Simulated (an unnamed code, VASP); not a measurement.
# BiClO in two plane-wave programs, part 2 of 2

Aim: how closely do two programs agree when they are given the same cell, functional and k mesh?

VASP 6.6.1 and the unnamed code.

So far: Starting point; VASP: band structure, LDA; the unnamed code: band structure, LDA.

## (4) Comparison

Known differences besides the potentials themselves: the two LDA forms differ slightly; the cutoff is 420 eV in the unnamed code and 520 eV in VASP; the unnamed code makes its cores anew for this functional, VASP keeps those of its PBE data sets; VASP's log shows a relativistic correction to its local exchange, the unnamed code's none. Total energies have different zeros and are not compared.

Both answers:

```tsv
quantity	unnamed code	VASP	difference
pressure (GPa)	-3.11	-2.72	-0.40
pressure without the unnamed code's Pulay correction (GPa)	-3.44	-2.72	-0.72
gap over the path points (eV)	2.490	2.476	+0.014
```

Forces (eV/Å; atoms numbered as in POSCAR):

```tsv
atom	unnamed code x, y, z	VASP x, y, z
Bi1	0.000, 0.000, 0.102	0.000, 0.000, 0.002
Bi2	0.000, 0.000, -0.102	0.000, 0.000, -0.002
Cl3	0.000, 0.000, 0.116	0.000, 0.000, 0.106
Cl4	0.000, 0.000, -0.116	0.000, 0.000, -0.106
O5	0.000, 0.000, 0.000	0.000, 0.000, 0.000
O6	0.000, 0.000, 0.000	0.000, 0.000, 0.000
```

Levels at points of the path, from each program's valence-band top (eV; 4 filled, then empty):

```tsv
k (reciprocal lattice)	unnamed code	VASP
0.000 0.000 0.000	-1.05 -1.05 -0.99 -0.80 2.99 3.67 5.22	-1.07 -1.07 -1.01 -0.81 2.98 3.65 5.22
0.000 0.133 0.000	-1.05 -0.72 -0.67 -0.65 3.48 3.95 4.93	-1.08 -0.73 -0.69 -0.66 3.47 3.93 4.92
0.000 0.300 0.000	-0.99 -0.52 -0.31 -0.18 4.28 4.86 4.88	-1.02 -0.55 -0.31 -0.18 4.27 4.86 4.87
0.000 0.467 0.000	-0.99 -0.82 -0.11 -0.09 4.42 4.58 5.01	-1.01 -0.84 -0.11 -0.09 4.42 4.57 5.01
0.100 0.500 0.000	-0.90 -0.90 -0.30 -0.30 4.60 4.60 5.02	-0.93 -0.93 -0.31 -0.31 4.59 4.59 5.01
0.267 0.500 0.000	-1.02 -1.02 -0.70 -0.70 4.45 4.45 5.37	-1.05 -1.05 -0.72 -0.72 4.45 4.45 5.37
0.433 0.500 0.000	-0.75 -0.75 -0.70 -0.70 4.06 4.06 5.69	-0.77 -0.77 -0.72 -0.72 4.06 4.06 5.69
0.433 0.433 0.000	-0.86 -0.81 -0.70 -0.66 4.05 4.17 5.58	-0.88 -0.82 -0.72 -0.67 4.05 4.16 5.58
0.267 0.267 0.000	-0.83 -0.69 -0.63 -0.41 3.89 4.96 5.24	-0.85 -0.70 -0.64 -0.42 3.88 4.95 5.23
0.100 0.100 0.000	-0.95 -0.72 -0.64 -0.62 3.53 3.99 4.62	-0.97 -0.74 -0.66 -0.63 3.52 3.97 4.62
```

The forces differ by 34 meV/Å r.m.s., which is 94.7 % of the r.m.s. force of 0.04 eV/Å (both taken over all components). Among the levels compared at these points, filled levels agree within 25 meV and empty ones within 22 meV. The unnamed code's pressure holds a Pulay correction of 0.33 GPa; VASP's holds none.

## (5) Further runs

Further runs change the set-up of one program: the unnamed code's method, potentials or start, or VASP's data sets, cutoff or form of LDA. The table gives the unnamed code less VASP for each quantity, since a change that brings one quantity closer may part another.

```tsv
run	r.m.s. force difference (meV/Å)	pressure (GPa)	gap over the path points (eV)	pressure without the unnamed code's Pulay correction (GPa)
as above	34	-0.40	0.014	-0.72
cores kept as stored	33	-0.37	0.011	-0.67
The unnamed code's all-electron LAPW method	33	-0.38	0.014	
The unnamed code's larger PAW set (cutoff 900 eV)	32	-0.35	0.022	
norm-conserving potentials (cutoff 1143 eV)	44	-0.60	0.019
```

Wall times of the further runs, in the table's order: the unnamed code 1.5 s, the unnamed code 17 s, the unnamed code 5.6 s and the unnamed code 5.7 s, on 4 threads of Intel Xeon at 2.60GHz (Ice Lake), shared host.

## (6) the unnamed code: band structure, PBEsol

Levels along a path test the potential and the projectors away from the mesh points.

Contents of input.yaml:

```yaml
crystal:
  lattice:
    - [3.88551, 0.0, 0.0]
    - [0.0, 3.88551, 0.0]
    - [0.0, 0.0, 7.3489]
  atoms:
    - { symbol: Bi, position: [0.5, 0.0, 0.32904] }
    - { symbol: Bi, position: [0.0, 0.5, 0.67096] }
    - { symbol: Cl, position: [0.0, 0.5, 0.1472] }
    - { symbol: Cl, position: [0.5, 0.0, 0.8528] }
    - { symbol: O, position: [0.0, 0.0, 0.5] }
    - { symbol: O, position: [0.5, 0.5, 0.5] }
hamiltonian:
  xc: pbesol
  pseudopotentials: { kind: paw }
kpoints:
  mp_grid: { grid: [4, 4, 2] }
  band_path:
    path:
      - [0.0, 0.0, 0.0]
      - [0.0, 0.13333, 0.0]
      - [0.0, 0.3, 0.0]
      - [0.0, 0.46667, 0.0]
      - [0.1, 0.5, 0.0]
      - [0.26667, 0.5, 0.0]
      - [0.43333, 0.5, 0.0]
      - [0.43333, 0.43333, 0.0]
      - [0.26667, 0.26667, 0.0]
      - [0.1, 0.1, 0.0]
      - [0.0, 0.0, 0.03333]
      - [0.0, 0.0, 0.2]
      - [0.0, 0.0, 0.36667]
      - [0.0, 0.0, 0.5]
      - [0.0, 0.16667, 0.5]
      - [0.0, 0.3, 0.5]
      - [0.0, 0.4, 0.5]
      - [0.0, 0.46667, 0.5]
      - [0.1, 0.5, 0.5]
      - [0.26667, 0.5, 0.5]
      - [0.43333, 0.5, 0.5]
      - [0.43333, 0.43333, 0.5]
      - [0.26667, 0.26667, 0.5]
      - [0.1, 0.1, 0.5]
      - [0.0, 0.5, 0.03333]
      - [0.0, 0.5, 0.2]
      - [0.0, 0.5, 0.36667]
      - [0.5, 0.5, 0.0]
      - [0.5, 0.5, 0.16667]
      - [0.5, 0.5, 0.33333]
      - [0.5, 0.5, 0.5]
    npoints: 1
scf:
  occupations: { method: gaussian, width: 0.02 }
  n_extra_bands: 9
output:
  forces: true
  stress: true
  eigenvalues: true
```

The run is started by

```sh
$ dft run input.yaml --threads 4 --pin off --max-ram 9216MiB --backend cpu --events-out ev --progress --plain --runs-dir out
```

Numbers of over 12 decimals in the logs are rounded to 6 here.

The program printed:

```text
[...]
Crystal: 6 atoms, lattice volume = 110.948 Å³
Basis set: ecut = 420 eV, 2177 PW (Γ), exchange–correlation on 54×54×100 points (8 copies of the dense FFT grid, shifted against one another)
Bands: 37, of which v1, the nominal top of the filled ones, is band 28 counted from 1 (27 counted from 0)
Symmetry: 16 space group operations
[...]
k-points: 12 of 32
[...]
k-point 0: bands = [... 24 lower, 6.7396, 6.7396, 6.8138, 7.0305, 10.8402, 11.5487, 13.1009, 13.1009, ... 5 higher]
  k-point 1: bands = [... 24 lower, 7.0130, 7.0130, 7.4186, 7.4197, 10.3358, 10.7251, 13.1143, 13.1143, ... 5 higher]
  k-point 2: bands = [... 24 lower, 6.7536, 7.2628, 7.4285, 7.5112, 12.0875, 12.4539, 12.5936, 12.7984, ... 5 higher]
  k-point 11: bands = [... 24 lower, 6.3849, 6.3849, 7.1462, 7.1462, 12.2613, 12.2613, 13.8426, 13.8426, ... 5 higher]
[key lines of the parts left out:]
SCF converged after 6 iterations
Free energy (F): -27730.034892 eV
Fermi energy:    9.032886 eV
P = ⅓ Tr σ = -0.1901 GPa (-1.901 kbar)
```

Elapsed: 1.5 s, on 4 threads of Intel Xeon at 2.60GHz (Ice Lake), shared host; peak memory 0.5 GiB.

## (7) VASP: band structure, PBEsol

The same cell, functional, mesh and smearing now go to VASP, with its own data sets and cutoff.

Contents of INCAR:

```
SYSTEM = BiClO
PREC = Accurate
ENCUT = 520
EDIFF = 1E-06
NELM = 100
ISMEAR = 0
SIGMA = 0.02
LREAL = .FALSE.
ALGO = Normal
GGA = PS
NBANDS = 44
LORBIT = 11
LWAVE = .FALSE.
LCHARG = .FALSE.
KPAR = 4
NCORE = 2
```

Contents of POSCAR:

```
BiClO
1.0
    3.8855100000      0.0000000000      0.0000000000
    0.0000000000      3.8855100000      0.0000000000
    0.0000000000      0.0000000000      7.3489000000
Bi Cl O
2 2 2
Direct
    0.5000000000      0.0000000000      0.3290400000
    0.0000000000      0.5000000000      0.6709600000
    0.0000000000      0.5000000000      0.1472000000
    0.5000000000      0.0000000000      0.8528000000
    0.0000000000      0.0000000000      0.5000000000
    0.5000000000      0.5000000000      0.5000000000
```

Contents of KPOINTS:

```
Automatic mesh
0
Gamma
4 4 2
0 0 0
```

Contents of KPOINTS_OPT:

```
Line mode
16
Line-mode
Reciprocal
  0.00000000   0.00000000   0.00000000 GAMMA
  0.00000000   0.50000000   0.00000000 X

  0.00000000   0.50000000   0.00000000 X
  0.50000000   0.50000000   0.00000000 M

  0.50000000   0.50000000   0.00000000 M
  0.00000000   0.00000000   0.00000000 GAMMA

  0.00000000   0.00000000   0.00000000 GAMMA
  0.00000000   0.00000000   0.50000000 Z

  0.00000000   0.00000000   0.50000000 Z
  0.00000000   0.50000000   0.50000000 R

  0.00000000   0.50000000   0.50000000 R
  0.50000000   0.50000000   0.50000000 A

  0.50000000   0.50000000   0.50000000 A
  0.00000000   0.00000000   0.50000000 Z

  0.00000000   0.50000000   0.00000000 X
  0.00000000   0.50000000   0.50000000 R

  0.50000000   0.50000000   0.00000000 M
  0.50000000   0.50000000   0.50000000 A
```

PAW data sets: Bi_d, Cl and O (PBE family, release 64).

The run is started by

```sh
$ mpirun -np 8 vasp_std
```

The program printed:

```text
[banner, memory and clock lines left out]
running    8 mpi-ranks, on    1 nodes
[...]
[... a notice as in an earlier step ...]

 LDA part: xc-table for (Slater+PW92), standard interpolation
 POSCAR, INCAR and KPOINTS ok, starting setup
[...]
entering main loop
       N       E                     dE             d eps       ncg     rms          rms(c)
DAV:   1     0.662077179083E+03    0.66208E+03   -0.26862E+04  1056   0.147E+03
DAV:   2     0.651196595466E+02   -0.59696E+03   -0.56078E+03  1088   0.425E+02
DAV:   3    -0.298956582562E+02   -0.95015E+02   -0.91828E+02  1240   0.168E+02
DAV:   4    -0.346429021808E+02   -0.47472E+01   -0.47168E+01  1272   0.391E+01
[...]
DAV:  12    -0.308594382768E+02    0.68264E-06   -0.11575E-04  1324   0.769E-02    0.793E-03
DAV:  13    -0.308594394206E+02   -0.11438E-05   -0.16007E-05  1184   0.174E-02    0.543E-03
DAV:  14    -0.308594392399E+02    0.18064E-06   -0.15848E-06   788   0.662E-03
   1 F= -.30859439E+02 E0= -.30859439E+02  d E =-.334640E-30
 Start KPOINTS_OPT (optional k-point list driver)
k-point batch [1-12\144]
       N       E                     dE             ncg
DAV:   1     0.372968157393E+04   -0.24312E+04     1056
DAV:   2    -0.325996188134E+04   -0.69896E+04     1056
DAV:   3    -0.440179504748E+04   -0.11418E+04     1212
DAV:   4    -0.446245880452E+04   -0.60664E+02     1288
DAV:   5    -0.446443245001E+04   -0.19736E+01     1372
DAV:   6    -0.446449107707E+04   -0.58627E-01     1388
DAV:   7    -0.446449432011E+04   -0.32430E-02     1524
DAV:   8    -0.446449433705E+04   -0.16937E-04     1336
DAV:   9    -0.446449433730E+04   -0.25535E-06      820
[...]
k-point batch [133-144\144]
       N       E                     dE             ncg
DAV:   1     0.347092366167E+04   -0.21194E+05     1064
DAV:   2    -0.345381613142E+04   -0.69247E+04     1064
DAV:   3    -0.453991975110E+04   -0.10861E+04     1264
DAV:   4    -0.459073685741E+04   -0.50817E+02     1276
DAV:   5    -0.459251245858E+04   -0.17756E+01     1576
DAV:   6    -0.459253594471E+04   -0.23486E-01     1396
DAV:   7    -0.459253667057E+04   -0.72586E-03     1584
DAV:   8    -0.459253667986E+04   -0.92872E-05     1352
DAV:   9    -0.459253668006E+04   -0.19622E-06      872
```

From OUTCAR (step 7):

```text
  Total       -0.1457461     -0.1457461      0.0555904      0.0000000      0.0000000      0.0000000
  in kB       -2.1046955     -2.1046955      0.8027723      0.0000000      0.0000000      0.0000000
  external PRESSURE =      -1.1355396 kB  Pullay stress =       0.0000000 kB

 POSITION                                       TOTAL-FORCE (eV/Angst)
 -----------------------------------------------------------------------------------
      1.94276      0.00000      2.41808        -0.000000      0.000000     -0.150784
      0.00000      1.94276      4.93082         0.000000      0.000000      0.150784
      0.00000      1.94276      1.08176         0.000000      0.000000      0.071203
      1.94276      0.00000      6.26714         0.000000     -0.000000     -0.071203
      0.00000      0.00000      3.67445         0.000000      0.000000     -0.000000
      1.94276      1.94276      3.67445         0.000000     -0.000000     -0.000000
 -----------------------------------------------------------------------------------
    total drift:                                0.000000      0.000000      0.000000

  FREE ENERGIE OF THE ION-ELECTRON SYSTEM (eV)
  ---------------------------------------------------
  free  energy   TOTEN  =       -30.8594392399 eV

  energy  without entropy=      -30.8594392399  energy(sigma->0) =      -30.85943924

[... 2 parts as in an earlier step ...]

[... 1 further part left out ...]
[key lines of the parts left out:]
E-fermi :   4.7685
```

The run ends at a pressure of -0.11 GPa, with forces up to 0.15 eV/Å.

## (8) Comparison

What differs besides the data sets and the points named for the pairs above, as far as they apply: VASP leaves aspherical gradient terms in its spheres out (LASPH is not set), the unnamed code keeps them. Total energies have different zeros and are not compared.

The two programs side by side:

```tsv
quantity	unnamed code	VASP	difference
pressure (GPa)	-0.19	-0.11	-0.08
pressure without the unnamed code's Pulay correction (GPa)	-0.45	-0.11	-0.34
gap over the path points (eV)	2.518	2.517	+0.002
```

Forces (eV/Å; atoms numbered as in POSCAR):

```tsv
atom	unnamed code x, y, z	VASP x, y, z
Bi1	0.000, 0.000, -0.098	0.000, 0.000, -0.151
Bi2	0.000, 0.000, 0.098	0.000, 0.000, 0.151
Cl3	0.000, 0.000, 0.074	0.000, 0.000, 0.071
Cl4	0.000, 0.000, -0.074	0.000, 0.000, -0.071
O5	0.000, 0.000, 0.000	0.000, 0.000, 0.000
O6	0.000, 0.000, 0.000	0.000, 0.000, 0.000
```

Levels at points of the path, from each program's valence-band top (eV; 4 filled, then empty):

```tsv
k (reciprocal lattice)	unnamed code	VASP
0.000 0.000 0.000	-1.08 -1.08 -1.00 -0.79 3.02 3.73 5.28	-1.07 -1.07 -1.00 -0.79 3.02 3.72 5.29
0.000 0.133 0.000	-1.09 -0.75 -0.70 -0.64 3.52 4.01 4.99	-1.09 -0.75 -0.70 -0.64 3.52 4.00 4.99
0.000 0.300 0.000	-1.04 -0.57 -0.29 -0.20 4.34 4.93 4.95	-1.04 -0.56 -0.29 -0.20 4.34 4.93 4.94
0.000 0.467 0.000	-1.02 -0.85 -0.10 -0.09 4.46 4.62 5.07	-1.02 -0.85 -0.10 -0.09 4.47 4.62 5.08
0.100 0.500 0.000	-0.94 -0.94 -0.30 -0.30 4.64 4.64 5.08	-0.94 -0.94 -0.30 -0.30 4.64 4.64 5.09
0.267 0.500 0.000	-1.07 -1.07 -0.72 -0.72 4.48 4.48 5.44	-1.06 -1.06 -0.72 -0.72 4.49 4.49 5.44
0.433 0.500 0.000	-0.76 -0.76 -0.71 -0.71 4.09 4.09 5.76	-0.76 -0.76 -0.70 -0.70 4.09 4.09 5.76
0.433 0.433 0.000	-0.85 -0.83 -0.69 -0.69 4.07 4.19 5.65	-0.85 -0.83 -0.69 -0.68 4.08 4.20 5.65
0.267 0.267 0.000	-0.86 -0.73 -0.64 -0.42 3.92 5.03 5.31	-0.85 -0.73 -0.64 -0.42 3.92 5.03 5.30
0.100 0.100 0.000	-0.98 -0.76 -0.67 -0.61 3.57 4.05 4.68	-0.98 -0.76 -0.67 -0.61 3.56 4.04 4.68
```

The forces differ by 18 meV/Å r.m.s., which is 31.5 % of the r.m.s. force of 0.06 eV/Å (both taken over all components). Among the levels compared at these points, filled levels agree within 6 meV and empty ones within 15 meV. The unnamed code's pressure holds a Pulay correction of 0.26 GPa; VASP's holds none.

## (9) Other set-ups

Further runs change the set-up of one program: the unnamed code's method, potentials or start, or VASP's data sets, cutoff or form of LDA. The table gives the unnamed code less VASP for each quantity, since a change that brings one quantity closer may part another.

```tsv
run	r.m.s. force difference (meV/Å)	pressure (GPa)	gap over the path points (eV)	pressure without the unnamed code's Pulay correction (GPa)
as above	18	-0.077	0.0015	-0.34
cores kept as stored	17	-0.062	6.0e-4	-0.32
The unnamed code's all-electron LAPW method	18	-0.073	0.0028	
The unnamed code's larger PAW set (cutoff 900 eV)	16	-0.041	0.0095	
norm-conserving potentials (cutoff 1143 eV)	21	-0.19	0.0041
```

Wall times of the further runs, in the table's order: the unnamed code 1.5 s, the unnamed code 17 s, the unnamed code 5.4 s and the unnamed code 6.1 s, on 4 threads of Intel Xeon at 2.60GHz (Ice Lake), shared host.

## (10) Outcome

- r.m.s. force difference (band structure, LDA): 34 meV/Å
- r.m.s. force difference (band structure, PBEsol): 18 meV/Å

In words: The r.m.s. force difference is 34 meV/Å (band structure, LDA), beyond the 12 meV/Å picked in this series as the mark of a large difference. Band structure, LDA, the unnamed code's larger PAW set (cutoff 900 eV): the difference in gap over the path points goes from 0.014 to 0.022 eV. Band structure, LDA, norm-conserving potentials (cutoff 1143 eV): r.m.s. force difference goes from 34 to 44 meV/Å; the difference in pressure goes from -0.40 to -0.60 GPa; the difference in gap over the path points goes from 0.014 to 0.019 eV. Band structure, PBEsol, cores kept as stored: the difference in gap over the path points goes from 0.0015 to 6.0e-4 eV. Band structure, PBEsol, the unnamed code's all-electron LAPW method: the difference in gap over the path points goes from 0.0015 to 0.0028 eV. Band structure, PBEsol, the unnamed code's larger PAW set (cutoff 900 eV): the difference in pressure goes from -0.077 to -0.041 GPa; the difference in gap over the path points goes from 0.0015 to 0.0095 eV. How closely two codes agree says nothing of how well the functional describes the real material.

[Lines on the potential files, build, host, timing and source positions are cut from VASP's logs without a mark.]

[Logs are printed without paths, hosts, clocks, repeated set-up lines and the standing remarks that a program may print on its own settings, such as how far it seeks lower states.]

[Hosts, paths, dates, database ids (printed as entryN), source tags and the programs' standing remarks are cut or masked in the printed files.]
